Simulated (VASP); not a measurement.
# CsCd3 (P-6m2) in VASP: a series of runs

The runs below take CsCd3 through single point, with PBEsol.

All numbers are computed with VASP 6.6.1; they aren't measurements. Logs are shortened: lines on timing, memory, paths and dates and some standing lists are left out, and cuts for length are marked.

## 1. The cell of the first run

Symmetry: P-6m2, No. 187, hexagonal system. Conventional cell: a = 3.446 Å, b = 3.446 Å, c = 11.459 Å, α = 90.00°, β = 90.00°, γ = 120.00°. Cs (site symmetry -6m2) has 6 Cd at 3.42 Å and 6 Cs at 3.45 Å within 4.5 Å. Cd (site symmetry -6m2) has 12 Cd at 3.45 to 3.55 Å within 4.5 Å. Cd (site symmetry 3m) has 3 Cs at 3.42 Å and 9 Cd at 3.45 to 3.55 Å within 4.5 Å.

## 2. Single point, PBEsol (Li replaced by Cs, lengths x 1.124, strained)

INCAR reads:

```
PREC     = Accurate       # precision mode
ENCUT    = 500            # plane-wave cutoff, eV
EDIFF    = 1E-6           # SCF threshold, eV
ISMEAR   = 0              # smearing method
SIGMA    = 0.1            # smearing width, eV
LREAL    = False          # projectors in reciprocal space
LASPH    = True           # aspherical terms in the spheres
NELM     = 120            # most SCF steps
ALGO     = Normal         # electronic algorithm
ISIF     = 2              # what is computed and relaxed
LWAVE    = False          # write WAVECAR
LCHARG   = False          # write CHGCAR
GGA      = PS             # functional
NBANDS   = 30             # bands
GGA_COMPAT= False
```

KPOINTS reads:

```
Automatic mesh
0
Gamma
  6 6 2
```

POSCAR reads:

```
CsCd3
1.0
    3.4457056267      0.0000000000      0.0000000000
   -1.7228528134      2.9840686068      0.0000000000
    0.0000000000      0.0000000000     11.4594452665
Cs Cd
1 3
Direct
    0.0000000000      0.0000000000      0.0000000000
    0.0000000000      0.0000000000      0.5000000000
    0.6666666700      0.3333333300      0.2432596642
    0.6666666700      0.3333333300      0.7567403358
```

Potentials or basis: VASP PAW PBE potentials, release 64 (Cs_sv, Cd).

Launch:

```console
$ cat potpaw_PBE.64/Cs_sv/POTCAR potpaw_PBE.64/Cd/POTCAR > POTCAR
$ mpirun -np 1 vasp_std > vasp.out
```

OUTCAR:

```text
PREC = Accurate
   ENCUT = 500
   EDIFF = 1E-6
   ISMEAR = 0
   LREAL = False
   LASPH = True
   NELM = 120
   ISIF = 2
   GGA = PS

 ion  position               nearest neighbor table
   1  0.000  0.000  0.000-   3 3.42   4 3.42   3 3.42   4 3.42   3 3.42   4 3.42
   2  0.000  0.000  0.500-   3 3.55   4 3.55   3 3.55   4 3.55   3 3.55   4 3.55
   3  0.667  0.333  0.243-   1 3.42   1 3.42   1 3.42   2 3.55   2 3.55   2 3.55
   4  0.667  0.333  0.757-   1 3.42   1 3.42   1 3.42   2 3.55   2 3.55   2 3.55

  LATTYP: Found a hexagonal cell.
 ALAT       =     3.4457056267
 C/A-ratio  =     3.3257180119

  Lattice vectors:

 A1 = (   3.4457056267,   0.0000000000,   0.0000000000)
 A2 = (  -1.7228528134,   2.9840686068,   0.0000000000)
 A3 = (   0.0000000000,   0.0000000000,  11.4594452665)

Analysis of symmetry for initial positions (statically):
=====================================================================
 Subroutine PRICEL returns:
 Original cell was already a primitive cell.

 Routine SETGRP: Setting up the symmetry group for a
 hexagonal supercell.

 Subroutine GETGRP returns: Found 12 space group operations
 (whereof 12 operations were pure point group operations)
 out of a pool of 24 trial point group operations.

The static configuration has the point symmetry D_3h.

Analysis of symmetry for dynamics (positions and initial velocities):
=====================================================================
 Subroutine PRICEL returns:
 Original cell was already a primitive cell.

 Routine SETGRP: Setting up the symmetry group for a
 hexagonal supercell.

 Subroutine GETGRP returns: Found 12 space group operations
 (whereof 12 operations were pure point group operations)
 out of a pool of 24 trial point group operations.

The dynamic configuration has the point symmetry D_3h.

 Subroutine INISYM returns: Found 12 space group operations
 (whereof 12 operations are pure point group operations),
 and found     1 'primitive' translations

----------------------------------------------------------------------------------------

                                     Primitive cell

  volume of cell :     117.8286

  direct lattice vectors                    reciprocal lattice vectors
     3.445705627  0.000000000  0.000000000     0.290216318  0.167556469  0.000000000
[... 78 lines left out ...]
   NELM   =    120;   NELMIN=  2; NELMDL= -5     # of ELM steps
   EDIFF  = 0.1E-05   stopping-criterion for ELM
   LREAL  =      F    real-space projection
   EDIFFG = 0.1E-04   stopping-criterion for IOM
   NSW    =      0    number of steps for IOM
   IBRION =     -1    ionic relax: 0-MD 1-quasi-New 2-CG
   NFREE  =      0    steps in history (QN), initial steepest desc. (CG)
   ISIF   =      2    stress and relaxation
   ISYM   =      2    0-nonsym 1-usesym 2-fastsym
   POTIM  = 0.5000    time-step for ionic-motion
   TEBEG  =    0.0;   TEEND  =   0.0 temperature during run
   PSTRESS=    0.0 pullay stress
   NELECT =      45.0000    total number of electrons
   NUPDOWN=      -1.0000    fix difference up-down
   EMIN   =  10.00;   EMAX   =-10.00  energy-range for DOS
   EFERMI =   0.00;   METHOD = LEGACY
   ISMEAR =     0;   SIGMA  =   0.10  broadening in eV -4-tet -1-fermi 0-gaus
   EFERMI_NEDOS =   21; number of points for ismear=-14 and -15
   IALGO  =     38    algorithm
   IMIX   =      4    mixing-type and parameters
     AMIX     =   0.40;   BMIX     =  1.00
     AMIX_MAG =   1.60;   BMIX_MAG =  1.00
  volume/ion in A,a.u.               =      29.46       198.79
  Fermi-wavevector in a.u.,A,eV,Ry     =   1.187760  2.244542 19.194753  1.410775
  Thomas-Fermi vector in A             =   2.323905
   LORBIT       =      0    0 simple, 1 ext, 2 COOP (PROOUT), +10 PAW based schemes
   GGA     = PS    functional components
   LHFCALC =     F    Hartree Fock is set to
   AEXX    =    0.0000 exact exchange contribution
   IVDW    =     0    specifies the selected vdW correction
   LEPSILON=     F    determine dielectric tensor
   LRPA    =     F    only Hartree local field effects (RPA)
 non-spin polarized calculation
 Gauss-broadening in eV      SIGMA  =   0.10
  energy-cutoff  :      500.00
  volume of cell :      117.83
 maximum number of plane-waves:      3017
 NGX is ok and might be reduce to    28
   NGX = 13   NGY = 13   NGZ = 41

 number of electron      44.9999991 magnetization

 Free energy of the ion-electron system (eV)
  ---------------------------------------------------
  ext. energy  EPLUGINS =         0.00000000
  ---------------------------------------------------
  free energy    TOTEN  =        -3.05082560 eV

  energy without entropy =       -3.03234770  energy(sigma->0) =       -3.04158665

 E-fermi :   2.5244     XC(G=0):  -9.8692

 val. band max:        2.4716355433   @ k =   0.3333   0.1667   0.0000
 cond. band min:       2.5578855244   @ k =   0.3333  -0.0000   0.0000
 fundamental gap:      0.0862499810
 Fermi energy:         2.5243809216

 k-point     1 :       0.0000    0.0000    0.0000
  band No.  band energies     occupation
      1     -21.7276      2.00000
      2      -8.8433      2.00000
      3      -6.4450      2.00000
      4      -6.4149      2.00000
      5      -6.4105      2.00000
      6      -6.4105      2.00000
[... 451 lines left out ...]
     29       6.0176      0.00000
     30       7.0680      0.00000

------------------------ aborting loop because EDIFF is reached ----------------------------------------

  FORCE on cell =-STRESS in cart. coord.  units (eV):
  Direction    XX          YY          ZZ          XY          YZ          ZX
  --------------------------------------------------------------------------------------
  -------------------------------------------------------------------------------------
  Total        0.0599159      0.0599159      1.3411171     -0.0000000      0.0000000      0.0000000
  in kB        0.8147077      0.8147077     18.2358790     -0.0000000      0.0000000      0.0000000
  external PRESSURE =       6.6217648 kB  Pullay stress =       0.0000000 kB

 VOLUME and BASIS-vectors are now :
 -----------------------------------------------------------------------------
  energy-cutoff  :      500.00
  volume of cell :      117.83
      direct lattice vectors                 reciprocal lattice vectors
     3.445705627  0.000000000  0.000000000     0.290216318  0.167556469  0.000000000
    -1.722852813  2.984068607  0.000000000     0.000000000  0.335112939  0.000000000
     0.000000000  0.000000000 11.459445266     0.000000000  0.000000000  0.087264259

 POSITION                                       TOTAL-FORCE (eV/Angst)
 -----------------------------------------------------------------------------------
      0.00000      0.00000      0.00000         0.000000     -0.000000      0.000000
      0.00000      0.00000      5.72972         0.000000     -0.000000      0.000000
      1.72285      0.99469      2.78762        -0.000000      0.000000      0.969288
      1.72285      0.99469      8.67182        -0.000000      0.000000     -0.969288
 -----------------------------------------------------------------------------------
    total drift:                               -0.000012      0.000007     -0.000000

  FREE ENERGIE OF THE ION-ELECTRON SYSTEM (eV)
  ---------------------------------------------------
  free  energy   TOTEN  =        -3.0508255968 eV

  energy  without entropy=       -3.0323476966  energy(sigma->0) =       -3.04158665
```

It took 90 s on 1 thread of Intel Xeon 8259CL, shared host; peak memory 0.25 GiB.

What came out:

| Item | Value |
| --- | --- |
| Free energy | -3.0508 eV |
| Pressure | 0.7 GPa |
| Largest force | 0.969 eV/Å |
| Band gap on the k mesh | zero (an odd number of electrons rules out a gap without spin polarisation) |

Forces on the atoms (eV/Å):
```
Cs   0.000  0.000  0.000
Cd   0.000  0.000  0.000
Cd   0.000  0.000  0.969
Cd   0.000  0.000 -0.969
```

Stress tensor (GPa, compression positive):
```
0.08 0.00 0.00
0.00 0.08 0.00
0.00 0.00 1.82
```

Caveat: the cell differs from its parent crystal (Li replaced by Cs, lengths x 1.124, strained); the PAW data sets were made with another functional, which shifts forces and pressure a little; spin-orbit coupling is left out, which moves the levels of the heavy elements.

## 3. Single point, PBEsol (Li replaced by Cs, lengths x 1.124, strained)

INCAR reads:

```
PREC = Accurate ; ENCUT = 500
EDIFF = 1E-6 ; ISMEAR = 0
SIGMA = 0.1 ; LREAL = F
LASPH = T ; NELM = 120
ALGO = Normal ; ISIF = 2
LWAVE = F ; LCHARG = F
GGA = PS ; NBANDS = 30
GGA_COMPAT = F
```

KPOINTS reads:

```
Automatic mesh
0
Gamma
  15 15 4
```

POSCAR is that of step 2.

Potentials or basis: VASP PAW PBE potentials, release 64 (Cs_sv, Cd).

Launch:

```console
$ cat potpaw_PBE.64/Cs_sv/POTCAR potpaw_PBE.64/Cd/POTCAR > POTCAR
$ mpirun -np 1 vasp_std > vasp.out
```

OUTCAR:

```text
PREC = Accurate
   ENCUT = 500
   EDIFF = 1E-6
   ISMEAR = 0
   LREAL = F
   LASPH = T
   NELM = 120
   ISIF = 2
   GGA = PS

 ion  position               nearest neighbor table
   1  0.000  0.000  0.000-   3 3.42   4 3.42   3 3.42   4 3.42   3 3.42   4 3.42
   2  0.000  0.000  0.500-   3 3.55   4 3.55   3 3.55   4 3.55   3 3.55   4 3.55
   3  0.667  0.333  0.243-   1 3.42   1 3.42   1 3.42   2 3.55   2 3.55   2 3.55
   4  0.667  0.333  0.757-   1 3.42   1 3.42   1 3.42   2 3.55   2 3.55   2 3.55

  LATTYP: Found a hexagonal cell.
 ALAT       =     3.4457056267
 C/A-ratio  =     3.3257180119

  Lattice vectors:

 A1 = (   3.4457056267,   0.0000000000,   0.0000000000)
 A2 = (  -1.7228528134,   2.9840686068,   0.0000000000)
 A3 = (   0.0000000000,   0.0000000000,  11.4594452665)

Analysis of symmetry for initial positions (statically):
=====================================================================
 Subroutine PRICEL returns:
 Original cell was already a primitive cell.

[... 167 lines left out ...]
  ---------------------------------------------------
  ext. energy  EPLUGINS =         0.00000000
  ---------------------------------------------------
  free energy    TOTEN  =        -3.08710500 eV

  energy without entropy =       -3.07941869  energy(sigma->0) =       -3.08326184

 E-fermi :   2.4553     XC(G=0):  -9.8713

 val. band max:        2.4446062844   @ k =   0.2000   0.0667   0.5000
 cond. band min:       2.5085563152   @ k =   0.3333   0.2000   0.0000
 fundamental gap:      0.0639500308
 Fermi energy:         2.4552907699

 k-point     1 :       0.0000    0.0000    0.0000
  band No.  band energies     occupation
      1     -21.7835      2.00000
      2      -8.9078      2.00000
      3      -6.4617      2.00000
      4      -6.4528      2.00000
      5      -6.4528      2.00000
      6      -6.4362      2.00000
[... 781 lines left out ...]
     29       5.1178      0.00000
     30       7.4935      0.00000

 [... further k-points ...]
[... 5 lines left out ...]
  --------------------------------------------------------------------------------------
  -------------------------------------------------------------------------------------
  Total        0.2260022      0.2260022      1.1862116     -0.0000000     -0.0000000      0.0000000
  in kB        3.0730722      3.0730722     16.1295471     -0.0000000     -0.0000000      0.0000000
  external PRESSURE =       7.4252305 kB  Pullay stress =       0.0000000 kB

 VOLUME and BASIS-vectors are now :
 -----------------------------------------------------------------------------
  energy-cutoff  :      500.00
  volume of cell :      117.83
      direct lattice vectors                 reciprocal lattice vectors
     3.445705627  0.000000000  0.000000000     0.290216318  0.167556469  0.000000000
    -1.722852813  2.984068607  0.000000000     0.000000000  0.335112939  0.000000000
     0.000000000  0.000000000 11.459445266     0.000000000  0.000000000  0.087264259

 POSITION                                       TOTAL-FORCE (eV/Angst)
 -----------------------------------------------------------------------------------
      0.00000      0.00000      0.00000         0.000000     -0.000000      0.000000
      0.00000      0.00000      5.72972         0.000000     -0.000000      0.000000
      1.72285      0.99469      2.78762        -0.000000     -0.000000      1.115245
      1.72285      0.99469      8.67182        -0.000000      0.000000     -1.115245
 -----------------------------------------------------------------------------------
    total drift:                               -0.000012      0.000007     -0.000000

  FREE ENERGIE OF THE ION-ELECTRON SYSTEM (eV)
  ---------------------------------------------------
  free  energy   TOTEN  =        -3.0871049990 eV

  energy  without entropy=       -3.0794186863  energy(sigma->0) =       -3.08326184
```

OSZICAR:

```text
N       E                     dE             d eps       ncg     rms          rms(c)
DAV:   1     0.326661994623E+03    0.32666E+03   -0.21903E+04  4860   0.136E+03
DAV:   2     0.129240183917E+02   -0.31374E+03   -0.30041E+03  5318   0.351E+02
DAV:   3    -0.371019298430E+01   -0.16634E+02   -0.16481E+02  5760   0.809E+01
DAV:   4    -0.386669715313E+01   -0.15650E+00   -0.15621E+00  5142   0.701E+00
DAV:   5    -0.386762613989E+01   -0.92899E-03   -0.92892E-03  5790   0.492E-01    0.316E+00
DAV:   6    -0.312740511824E+01    0.74022E+00   -0.36857E+00  5560   0.943E+00    0.241E+00
DAV:   7    -0.309734748548E+01    0.30058E-01   -0.17610E-01  5458   0.392E+00    0.160E+00
DAV:   8    -0.308714875046E+01    0.10199E-01   -0.54908E-02  5524   0.139E+00    0.330E-01
DAV:   9    -0.308742767612E+01   -0.27893E-03   -0.81238E-03  5216   0.457E-01    0.118E-01
DAV:  10    -0.308707872326E+01    0.34895E-03   -0.13823E-03  5676   0.216E-01    0.279E-02
DAV:  11    -0.308710145134E+01   -0.22728E-04   -0.23597E-04  5298   0.988E-02    0.173E-02
DAV:  12    -0.308710467013E+01   -0.32188E-05   -0.14365E-05  5538   0.220E-02    0.588E-03
DAV:  13    -0.308710499898E+01   -0.32886E-06   -0.19536E-06  4508   0.126E-02
   1 F= -.30871050E+01 E0= -.30832618E+01  d E =-.768631E-02
```

Run time: 8 min. Hardware: 1 thread of Intel Xeon 8259CL, shared host; peak memory 0.4 GiB.

What came out:

```yaml
Free_energy: -3.0871 eV
Pressure: 0.7 GPa
Largest_force: 1.115 eV/Å
Band_gap_on_the_k_mesh: zero (an odd number of electrons rules out a gap without spin polarisation)
```

Forces on the atoms (eV/Å):
```
Cs   0.000  0.000  0.000
Cd   0.000  0.000  0.000
Cd   0.000  0.000  1.115
Cd   0.000  0.000 -1.115
```

Caveat: the cell differs from its parent crystal (Li replaced by Cs, lengths x 1.124, strained); the PAW data sets were made with another functional, which shifts forces and pressure a little; spin-orbit coupling is left out, which moves the levels of the heavy elements.

The gap in the log of VASP goes by the Fermi energy; the results here count the filled bands.